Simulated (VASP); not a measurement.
# ZnWO4: cell size against the level of theory, part 4 of 4

Aim: relax ZnWO4 at several levels and hold each cell against experiment. The start is a cell from a database of measured crystal structures.

VASP 6.6.1, plane waves and PAW; the level of theory is named at each step.

So far. Step 4 (Relaxation with r2SCAN): It ends at 10.97 Å³/atom, -1.0 % from the start, with 0.03 GPa left. The conventional cell has a = 4.673, b = 5.724 and c = 4.921 Å. Step 6 (Relaxation with r2SCAN + D4): It ends at 10.88 Å³/atom, -1.7 % from the start, with 0.04 GPa left. The conventional cell has a = 4.661, b = 5.705 and c = 4.912 Å. Against plain r2SCAN, the dispersion term moves a by -0.3 %, b by -0.3 % and c by -0.2 %.

## Step 7: Relaxation with optB86b-vdW

This step: optB86b-vdW; plane waves and PAW (Zn, W, O) (VASP 6.6.1).

optB86b-vdW pairs nonlocal correlation with a less repulsive exchange of B86b form.

File INCAR:

```
SYSTEM = ZnWO4
PREC = Accurate
ENCUT = 560
EDIFF = 1E-06
NELM = 100
ISMEAR = -1
SIGMA = 0.05
LREAL = .FALSE.
ALGO = Normal
GGA = MK
AGGAC = 0
LUSE_VDW = .TRUE.
PARAM1 = 0.1234
PARAM2 = 1
LASPH = .TRUE.
NBANDS = 54
LORBIT = 11
LWAVE = .FALSE.
LCHARG = .FALSE.
KPAR = 8
IBRION = 2
NSW = 60
ISIF = 3
EDIFFG = -0.01
```

File POSCAR:

```
ZnWO4
1.0
    4.6986000000      0.0000000000      0.0000000000
    0.0000000000      5.7293000000      0.0000000000
   -0.0529884090      0.0000000000      4.9364156144
Zn W O
2 2 8
Direct
    0.5000000000      0.6840000000      0.2500000000
    0.5000000000      0.3160000000      0.7500000000
    0.0000000000      0.1825800000      0.2500000000
    0.0000000000      0.8174200000      0.7500000000
    0.2169000000      0.1051000000      0.9363000000
    0.7831000000      0.1051000000      0.5637000000
    0.7831000000      0.8949000000      0.0637000000
    0.2169000000      0.8949000000      0.4363000000
    0.2565000000      0.3777000000      0.3996000000
    0.7435000000      0.3777000000      0.1004000000
    0.7435000000      0.6223000000      0.6004000000
    0.2565000000      0.6223000000      0.8996000000
```

File KPOINTS:

```
Automatic mesh
0
Gamma
4 4 4
0 0 0
```

The projector-augmented-wave data sets are Zn, W and O (PBE family, release 64).

Started as:

```sh
mpirun -np 8 vasp_std
```

Output:

```text
[banner, memory and clock lines left out]
running    8 mpi-ranks, on    1 nodes
[...]
[... a notice as in an earlier step ...]

 [... a notice as in an earlier step ...]

 [... a notice as in an earlier step ...]

 LDA part: xc-table for (Slater+PW92), standard interpolation
 POSCAR, INCAR and KPOINTS ok, starting setup
[...]
entering main loop
       N       E                     dE             d eps       ncg     rms          rms(c)
DAV:   1     0.102535586553E+04    0.10254E+04   -0.42194E+04  3240   0.194E+03
DAV:   2     0.776386936668E+02   -0.94772E+03   -0.88875E+03  3424   0.521E+02
DAV:   3    -0.811224772576E+02   -0.15876E+03   -0.15485E+03  3544   0.206E+02
DAV:   4    -0.889906022478E+02   -0.78681E+01   -0.77921E+01  3848   0.502E+01
[...]
DAV:  14    -0.683684210096E+02    0.62676E-05   -0.75170E-05  4344   0.652E-02    0.326E-02
DAV:  15    -0.683684222477E+02   -0.12381E-05   -0.61726E-06  3770   0.290E-02    0.106E-02
DAV:  16    -0.683684227514E+02   -0.50366E-06   -0.67001E-06  4192   0.280E-02
   1 F= -.68368423E+02 E0= -.68368423E+02  d E =-.683684E+02
[... from here on, the cycles between the ionic steps are left out ...]
   2 F= -.68282280E+02 E0= -.68282280E+02  d E =0.861427E-01
   3 F= -.68383124E+02 E0= -.68383124E+02  d E =-.147017E-01
   4 F= -.68383827E+02 E0= -.68383827E+02  d E =-.702649E-03
   5 F= -.68385229E+02 E0= -.68385229E+02  d E =-.210426E-02
   6 F= -.68387583E+02 E0= -.68387583E+02  d E =-.235433E-02
   7 F= -.68387840E+02 E0= -.68387840E+02  d E =-.261098E-02
   8 F= -.68388622E+02 E0= -.68388622E+02  d E =-.782177E-03
   9 F= -.68388731E+02 E0= -.68388731E+02  d E =-.890995E-03
  10 F= -.68389172E+02 E0= -.68389172E+02  d E =-.441162E-03
  11 F= -.68389185E+02 E0= -.68389185E+02  d E =-.454042E-03
  12 F= -.68389346E+02 E0= -.68389346E+02  d E =-.161077E-03
  13 F= -.68389370E+02 E0= -.68389370E+02  d E =-.185332E-03
  14 F= -.68389472E+02 E0= -.68389472E+02  d E =-.101872E-03
  15 F= -.68389506E+02 E0= -.68389506E+02  d E =-.135809E-03
  16 F= -.68389529E+02 E0= -.68389529E+02  d E =-.233006E-04
 trial-energy change:   -0.000023  1 .order   -0.000024   -0.000032   -0.000017
 step:   1.0363(harm=  1.0363)  dis= 0.00110  next Energy=   -68.389539 (dE=-0.331E-04)
 reached required accuracy - stopping structural energy minimisation
```

The job ended after 17 min (8 MPI ranks of Intel Xeon Platinum 8488C (Sapphire Rapids), shared host; peak memory 6.3 GiB).

Parts of OUTCAR (step 7):

```text
  Total       -0.0464109      0.0003549      0.0315189      0.0000000      0.0000000     -0.0090521
  in kB       -0.5570866      0.0042601      0.3783323      0.0000000      0.0000000     -0.1086561
  external PRESSURE =      -0.0581647 kB  Pullay stress =       0.0000000 kB

 POSITION                                       TOTAL-FORCE (eV/Angst)
 -----------------------------------------------------------------------------------
      2.33443      3.90642      1.23720         0.000000     -0.002575      0.000000
      2.30884      1.84286      3.70994        -0.000000      0.002575      0.000000
     -0.01280      1.04364      1.23637        -0.000000      0.000123      0.000000
     -0.03839      4.70564      3.70911         0.000000     -0.000123      0.000000
      0.97420      0.60313      4.62346         0.000531     -0.003328     -0.001003
      3.64348      0.60313      2.79642        -0.000531     -0.003328      0.001003
      3.66907      5.14615      0.32368        -0.000531      0.003328      0.001003
      0.99979      5.14615      2.15072         0.000531      0.003328     -0.001003
      1.18446      2.16985      1.99319         0.006294     -0.002897     -0.004397
      3.48440      2.16985      0.48122        -0.006294     -0.002897      0.004397
      3.45881      3.57943      2.95395        -0.006294      0.002897      0.004397
      1.15887      3.57943      4.46592         0.006294      0.002897     -0.004397
 -----------------------------------------------------------------------------------
    total drift:                                0.000000      0.000000      0.000000

  FREE ENERGIE OF THE ION-ELECTRON SYSTEM (eV)
  ---------------------------------------------------
  free  energy   TOTEN  =       -68.3895292107 eV

  energy  without entropy=      -68.3895292106  energy(sigma->0) =      -68.38952921

[... 2 parts as in an earlier step ...]

[... 2 further parts left out ...]
[key lines of the parts left out:]
E-fermi :   2.8653
```

It ends at 11.12 Å³/atom, +0.4 % from the start, with -0.01 GPa left. The conventional cell has a = 4.694, b = 5.749 and c = 4.946 Å.

## Step 8: The cells as a table

This step: relaxed cells at several levels; plane waves and PAW (VASP 6.6.1).

Derived from the runs above.

Lengths are those of the conventional cell; cost is the wall time of each run, as given at its step, times its ranks, without the set-up around it. Results by level, by row:

```csv
level,volume (Å³/atom),change from the start (%),a (Å),b (Å),c (Å),cost (core minutes)
LDA,10.63,-4.1,4.616,5.652,4.887,53.9
PBEsol,10.95,-1.2,4.669,5.716,4.922,55.7
r2SCAN,10.97,-1,4.673,5.724,4.921,168
r2SCAN + D4,10.88,-1.7,4.661,5.705,4.912,146
optB86b-vdW,11.12,0.4,4.694,5.749,4.946,137
```

## Step 9: What came out

```
volume, LDA         : 10.63 Å³/atom
volume, PBEsol      : 10.95 Å³/atom
volume, r2SCAN      : 10.97 Å³/atom
volume, r2SCAN + D4 : 10.88 Å³/atom
volume, optB86b-vdW : 11.12 Å³/atom
```

What this shows: For ZnWO4 the levels give volumes between 10.63 Å³/atom (LDA) and 11.12 Å³/atom (optB86b-vdW), a spread of 4.7 %, while the cost of the finished runs spans a factor of 3.1. Against the volume of the start, a cell from experiment, optB86b-vdW comes nearest (+0.4 %) and LDA lies farthest (-4.1 %); thermal expansion is in that cell alone. Within 2 % of it: PBEsol, r2SCAN, r2SCAN + D4 and optB86b-vdW. The costs hold the number of ionic steps as well as the price of the functional. Against the listed lengths the levels give a from -1.8 % to -0.1 %, b from -1.3 % to +0.3 % and c from -1.0 % to +0.2 %. Adding D4 to r2SCAN changes the volume by -0.8 % (a by -0.3 %, b by -0.3 % and c by -0.2 %). Within 0.02 Å all end in space group P2/c; the runs can't lower the symmetry of the start. Spin-orbit coupling is left out. Not obtained: r2SCAN + rVV10, because the run hit its time limit. Each is a single relaxation on the plane waves of the start cell, so larger changes of volume carry a basis-set error that was not tested here. Zero-point and thermal expansion are not included.

[Lines on the potential files, build, host, timing and source positions are cut from VASP's logs without a mark.]

[Logs are printed without paths, hosts, clocks, repeated set-up lines and the standing remarks that a program may print on its own settings, such as how far it seeks lower states.]

[Hosts, paths, dates, database ids (printed as entryN), source tags and the programs' standing remarks are cut or masked in the printed files.]

[A measured line is paired with the nearest computed mode of its activity, which favours agreement.]

[In band tables of VASP the shares of atoms and orbitals are scaled to a sum of 1 inside the atoms' spheres.]
